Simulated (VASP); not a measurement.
# HfGeTe (P4/nmm) in VASP: notebook

HfGeTe is run at these levels: PBEsol; tasks: single point.

All numbers are computed with VASP 6.6.1; they aren't measurements. Logs are shortened: lines on timing, memory, paths and dates and some standing lists are left out, and cuts for length are marked.

### 1 The cell of the first run

The structure is tetragonal, space group P4/nmm (No. 129). Conventional cell: a = 3.838 Å, b = 3.838 Å, c = 8.444 Å, α = 90.00°, β = 90.00°, γ = 90.00°. Within 3.7 Å of Hf (site symmetry 4mm) lie 4 Ge at 2.83 Å and 5 Te at 2.93 to 3.15 Å. Within 3.6 Å of Ge (site symmetry -4m2) lie 4 Ge at 2.71 Å and 4 Hf at 2.83 Å. Within 3.9 Å of Te (site symmetry 4mm) lie 5 Hf at 2.93 to 3.15 Å and 8 Te at 3.39 to 3.84 Å and 4 Ge at 3.73 Å.

### 2 Single point, PBEsol

Input file INCAR:

```
ALGO     = Normal         # electronic algorithm
EDIFF    = 1E-7           # SCF threshold, eV
ENCUT    = 520            # plane-wave cutoff, eV
GGA      = PS             # functional
ISIF     = 2              # what is computed and relaxed
ISMEAR   = 0              # smearing method
LASPH    = True           # aspherical terms in the spheres
LCHARG   = False          # write CHGCAR
LREAL    = False          # projectors in reciprocal space
LWAVE    = False          # write WAVECAR
NBANDS   = 39             # bands
NELM     = 80             # most SCF steps
PREC     = Accurate       # precision mode
SIGMA    = 0.1            # smearing width, eV
```

Input file KPOINTS:

```
k-points
0
Gamma
  10 10 4
```

Input file POSCAR:

```
HfGeTe
1.0
    3.8379887645      0.0000000000      0.0000000000
    0.0000000000      3.8379887645      0.0000000000
    0.0000000000      0.0000000000      8.4439621089
Hf Ge Te
2 2 2
Direct
    0.0000000000      0.5000000000      0.2470326207
    0.5000000000      0.0000000000      0.7529673793
    0.0000000000      0.0000000000      0.0000000000
    0.5000000000      0.5000000000      0.0000000000
    0.0000000000      0.5000000000      0.6206532513
    0.5000000000      0.0000000000      0.3793467487
```

Potentials or basis: VASP PAW PBE potentials, release 64 (Hf_pv, Ge_d, Te).

On the command line:

```console
$ cat potpaw_PBE.64/Hf_pv/POTCAR potpaw_PBE.64/Ge_d/POTCAR potpaw_PBE.64/Te/POTCAR > POTCAR
$ mpirun -np 1 vasp_std > vasp.out
```

OUTCAR:

```text
EDIFF = 1E-7
   ENCUT = 520
   GGA = PS
   ISIF = 2
   ISMEAR = 0
   LASPH = True
   LREAL = False
   NELM = 80
   PREC = Accurate

 ion  position               nearest neighbor table
   1  0.000  0.500  0.247-   3 2.83   4 2.83   3 2.83   4 2.83   6 2.93   6 2.93   6 2.93   6 2.93
                             5 3.15
   2  0.500  0.000  0.753-   3 2.83   4 2.83   4 2.83   3 2.83   5 2.93   5 2.93   5 2.93   5 2.93
                             6 3.15
   3  0.000  0.000  0.000-   4 2.71   4 2.71   4 2.71   4 2.71   2 2.83   2 2.83   1 2.83   1 2.83

   4  0.500  0.500  0.000-   3 2.71   3 2.71   3 2.71   3 2.71   2 2.83   1 2.83   1 2.83   2 2.83

   5  0.000  0.500  0.621-   2 2.93   2 2.93   2 2.93   2 2.93   1 3.15   6 3.39   6 3.39   6 3.39
                             6 3.39
   6  0.500  0.000  0.379-   1 2.93   1 2.93   1 2.93   1 2.93   2 3.15   5 3.39   5 3.39   5 3.39
                             5 3.39

  LATTYP: Found a simple tetragonal cell.
 ALAT       =     3.8379887645
 C/A-ratio  =     2.2001007890

  Lattice vectors:

 A1 = (   3.8379887645,   0.0000000000,   0.0000000000)
 A2 = (   0.0000000000,   3.8379887645,   0.0000000000)
 A3 = (   0.0000000000,   0.0000000000,   8.4439621089)

Analysis of symmetry for initial positions (statically):
=====================================================================
 Subroutine PRICEL returns:
 Original cell was already a primitive cell.

 Routine SETGRP: Setting up the symmetry group for a
 simple tetragonal supercell.

 Subroutine GETGRP returns: Found 16 space group operations
 (whereof  8 operations were pure point group operations)
 out of a pool of 16 trial point group operations.

The static configuration has the point symmetry D_2d.
 The point group associated with its full space group is D_4h.

Analysis of symmetry for dynamics (positions and initial velocities):
=====================================================================
 Subroutine PRICEL returns:
 Original cell was already a primitive cell.

 Routine SETGRP: Setting up the symmetry group for a
 simple tetragonal supercell.

 Subroutine GETGRP returns: Found 16 space group operations
 (whereof  8 operations were pure point group operations)
 out of a pool of 16 trial point group operations.

The dynamic configuration has the point symmetry D_2d.
 The point group associated with its full space group is D_4h.

 Subroutine INISYM returns: Found 16 space group operations
 (whereof  8 operations are pure point group operations),
 and found     1 'primitive' translations

----------------------------------------------------------------------------------------

                                     Primitive cell

  volume of cell :     124.3809

  direct lattice vectors                    reciprocal lattice vectors
     3.837988764  0.000000000  0.000000000     0.260553134  0.000000000  0.000000000
     0.000000000  3.837988764  0.000000000     0.000000000  0.260553134  0.000000000
     0.000000000  0.000000000  8.443962109     0.000000000  0.000000000  0.118427817

  length of vectors
     3.837988764  3.837988764  8.443962109     0.260553134  0.260553134  0.118427817

  position of ions in fractional coordinates (direct lattice)
     0.000000000  0.500000000  0.247032621
     0.500000000  0.000000000  0.752967379
     0.000000000  0.000000000  0.000000000
     0.500000000  0.500000000  0.000000000
     0.000000000  0.500000000  0.620653251
     0.500000000  0.000000000  0.379346749

  ion indices of the primitive-cell ions
   primitive index   ion index
                 1           1
                 2           2
                 3           3
                 4           4
                 5           5
                 6           6

----------------------------------------------------------------------------------------

 KPOINTS: k-points

Automatic generation of k-mesh.
 Grid dimensions read from file:
 generate k-points for:   10   10    4

 Generating k-lattice:

  Cartesian coordinates                     Fractional coordinates (reciprocal lattice)
     0.026055313  0.000000000  0.000000000     0.100000000  0.000000000  0.000000000
     0.000000000  0.026055313  0.000000000     0.000000000  0.100000000  0.000000000
     0.000000000  0.000000000  0.029606954     0.000000000  0.000000000  0.250000000

  Length of vectors
     0.026055313  0.026055313  0.029606954

  Shift w.r.t. Gamma in fractional coordinates (k-lattice)
     0.000000000  0.000000000  0.000000000

 Subroutine IBZKPT returns following result:
 ===========================================

 Found     63 irreducible k-points:

 Following reciprocal coordinates:
            Coordinates               Weight
  0.000000  0.000000  0.000000      1.000000
  0.100000  0.000000  0.000000      4.000000
  0.200000  0.000000  0.000000      4.000000
  0.300000  0.000000  0.000000      4.000000
  0.400000  0.000000  0.000000      4.000000
  0.500000  0.000000  0.000000      2.000000
[... 16 lines left out ...]
  0.100000  0.000000  0.250000      8.000000
  0.200000  0.000000  0.250000      8.000000
 [... further k-points ...]
   k-points           NKPTS =     63   k-points in BZ     NKDIM =     63   number of bands    NBANDS=     39
   number of dos      NEDOS =    301   number of ions     NIONS =      6
   total plane-waves  NPLWV =  57600
   dimension x,y,z NGX =    30 NGY =   30 NGZ =   64
   dimension x,y,z NGXF=    60 NGYF=   60 NGZF=  128
   ions per type =               2   2   2
   NGX,Y,Z   is equivalent  to a cutoff of  12.99, 12.99, 12.60 a.u.
   NGXF,Y,Z  is equivalent  to a cutoff of  25.99, 25.99, 25.20 a.u.
 SYSTEM =  unknown system
   PREC   = accura    normal or accurate (medium, high low for compatibility)
   ISTART =      0    job   : 0-new  1-cont  2-samecut
   ICHARG =      2    charge: 1-file 2-atom 10-const
   ISPIN  =      1    spin polarized calculation?
   LNONCOLLINEAR =      F non collinear calculations
   LSORBIT =      F    spin-orbit coupling
   LASPH  =      T    aspherical Exc in radial PAW
   ENCUT  =  520.0 eV  38.22 Ry    6.18 a.u.   7.14  7.14 15.70*2*pi/ulx,y,z
   NELM   =     80;   NELMIN=  2; NELMDL= -5     # of ELM steps
   EDIFF  = 0.1E-06   stopping-criterion for ELM
   LREAL  =      F    real-space projection
   EDIFFG = 0.1E-05   stopping-criterion for IOM
   NSW    =      0    number of steps for IOM
   IBRION =     -1    ionic relax: 0-MD 1-quasi-New 2-CG
   NFREE  =      0    steps in history (QN), initial steepest desc. (CG)
   ISIF   =      2    stress and relaxation
   ISYM   =      2    0-nonsym 1-usesym 2-fastsym
   POTIM  = 0.5000    time-step for ionic-motion
   TEBEG  =    0.0;   TEEND  =   0.0 temperature during run
   PSTRESS=    0.0 pullay stress
   NELECT =      60.0000    total number of electrons
   NUPDOWN=      -1.0000    fix difference up-down
   EMIN   =  10.00;   EMAX   =-10.00  energy-range for DOS
   EFERMI =   0.00;   METHOD = LEGACY
   ISMEAR =     0;   SIGMA  =   0.10  broadening in eV -4-tet -1-fermi 0-gaus
   EFERMI_NEDOS =   21; number of points for ismear=-14 and -15
   IALGO  =     38    algorithm
   IMIX   =      4    mixing-type and parameters
     AMIX     =   0.40;   BMIX     =  1.00
     AMIX_MAG =   1.60;   BMIX_MAG =  1.00
  volume/ion in A,a.u.               =      20.73       139.89
  Fermi-wavevector in a.u.,A,eV,Ry     =   1.283928  2.426272 22.428813  1.648471
  Thomas-Fermi vector in A             =   2.416152
   LORBIT       =      0    0 simple, 1 ext, 2 COOP (PROOUT), +10 PAW based schemes
   GGA     = PS    functional components
   LHFCALC =     F    Hartree Fock is set to
   AEXX    =    0.0000 exact exchange contribution
   IVDW    =     0    specifies the selected vdW correction
   LEPSILON=     F    determine dielectric tensor
   LRPA    =     F    only Hartree local field effects (RPA)
 non-spin polarized calculation
 Gauss-broadening in eV      SIGMA  =   0.10
  energy-cutoff  :      520.00
  volume of cell :      124.38
 maximum number of plane-waves:      3372
 NGX is ok and might be reduce to    30
   NGX = 15   NGY = 15   NGZ = 31

 number of electron      59.9999997 magnetization

 Free energy of the ion-electron system (eV)
  ---------------------------------------------------
  ext. energy  EPLUGINS =         0.00000000
  ---------------------------------------------------
  free energy    TOTEN  =       -42.39888875 eV

  energy without entropy =      -42.39252588  energy(sigma->0) =      -42.39570732

 E-fermi :   8.0504     XC(G=0): -11.4008

 val. band max:        7.9930746444   @ k =   0.4000   0.0000   0.2500
 cond. band min:       8.0582285611   @ k =   0.2000   0.2000   0.0000
 fundamental gap:      0.0651539168
 Fermi energy:         8.0503833201

 k-point     1 :       0.0000    0.0000    0.0000
  band No.  band energies     occupation
      1     -23.2987      2.00000
      2     -23.2987      2.00000
      3     -23.2982      2.00000
      4     -23.2982      2.00000
      5     -23.2608      2.00000
      6     -23.2470      2.00000
[... 31 lines left out ...]
     38      12.4042      0.00000
     39      12.5283      0.00000

 k-point     2 :       0.1000    0.0000    0.0000
  band No.  band energies     occupation
      1     -23.3057      2.00000
      2     -23.3053      2.00000
      3     -23.2979      2.00000
      4     -23.2975      2.00000
      5     -23.2596      2.00000
      6     -23.2466      2.00000
[... 31 lines left out ...]
     38      12.0239      0.00000
     39      12.4740      0.00000

 k-point     3 :       0.2000    0.0000    0.0000
  band No.  band energies     occupation
      1     -23.3240      2.00000
      2     -23.3237      2.00000
      3     -23.2959      2.00000
      4     -23.2955      2.00000
      5     -23.2566      2.00000
      6     -23.2455      2.00000
[... 832 lines left out ...]
 k-point    23 :       0.1000    0.0000    0.2500
  band No.  band energies     occupation
      1     -23.3059      2.00000
      2     -23.3051      2.00000
      3     -23.2981      2.00000
      4     -23.2973      2.00000
      5     -23.2577      2.00000
      6     -23.2485      2.00000
[... 31 lines left out ...]
     38      11.8625      0.00000
     39      12.3724      0.00000

 k-point    24 :       0.2000    0.0000    0.2500
  band No.  band energies     occupation
      1     -23.3242      2.00000
      2     -23.3236      2.00000
      3     -23.2960      2.00000
      4     -23.2953      2.00000
      5     -23.2550      2.00000
      6     -23.2471      2.00000
[... 31 lines left out ...]
     38      11.4188      0.00000
     39      12.1660      0.00000

 [... further k-points ...]
[... 5 lines left out ...]
  --------------------------------------------------------------------------------------
  -------------------------------------------------------------------------------------
  Total       -0.1386564     -0.1386564     -0.1767802      0.0000000      0.0000000     -0.0000000
  in kB       -1.7860635     -1.7860635     -2.2771441      0.0000000      0.0000000     -0.0000000
  external PRESSURE =      -1.9497570 kB  Pullay stress =       0.0000000 kB

 VOLUME and BASIS-vectors are now :
 -----------------------------------------------------------------------------
  energy-cutoff  :      520.00
  volume of cell :      124.38
      direct lattice vectors                 reciprocal lattice vectors
     3.837988764  0.000000000  0.000000000     0.260553134  0.000000000  0.000000000
     0.000000000  3.837988764  0.000000000     0.000000000  0.260553134  0.000000000
     0.000000000  0.000000000  8.443962109     0.000000000  0.000000000  0.118427817

 POSITION                                       TOTAL-FORCE (eV/Angst)
 -----------------------------------------------------------------------------------
      0.00000      1.91899      2.08593         0.000000      0.000000     -0.010816
      1.91899      0.00000      6.35803         0.000000     -0.000000      0.010816
      0.00000      0.00000      0.00000         0.000000     -0.000000     -0.000000
      1.91899      1.91899      0.00000         0.000000      0.000000     -0.000000
      0.00000      1.91899      5.24077         0.000000      0.000000     -0.001082
      1.91899      0.00000      3.20319         0.000000     -0.000000      0.001082
 -----------------------------------------------------------------------------------
    total drift:                                0.000000      0.000000      0.000000

  FREE ENERGIE OF THE ION-ELECTRON SYSTEM (eV)
  ---------------------------------------------------
  free  energy   TOTEN  =       -42.3988887517 eV

  energy  without entropy=      -42.3925258798  energy(sigma->0) =      -42.39570732
```

It took 5.8 min on 1 thread of Oxide Virtual Turin-like, shared host; peak memory 0.39 GiB.

Results:

```
Free energy            : -42.3989 eV
Pressure               : -0.2 GPa
Largest force          : 0.011 eV/Å
Band gap on the k mesh : zero (band 30 reaches 8.35 eV, above the bottom of band 31 at 7.88 eV)
```

Forces in eV/Å, atoms in the order of the input:
```
Hf   0.000  0.000 -0.011
Hf   0.000  0.000  0.011
Ge   0.000  0.000  0.000
Ge   0.000  0.000  0.000
Te   0.000  0.000 -0.001
Te   0.000  0.000  0.001
```

Caveat: the PAW data sets were made with another functional, which shifts forces and pressure a little; spin-orbit coupling is left out, which moves the levels of the heavy elements.

(Continued in part 2 of 3.)
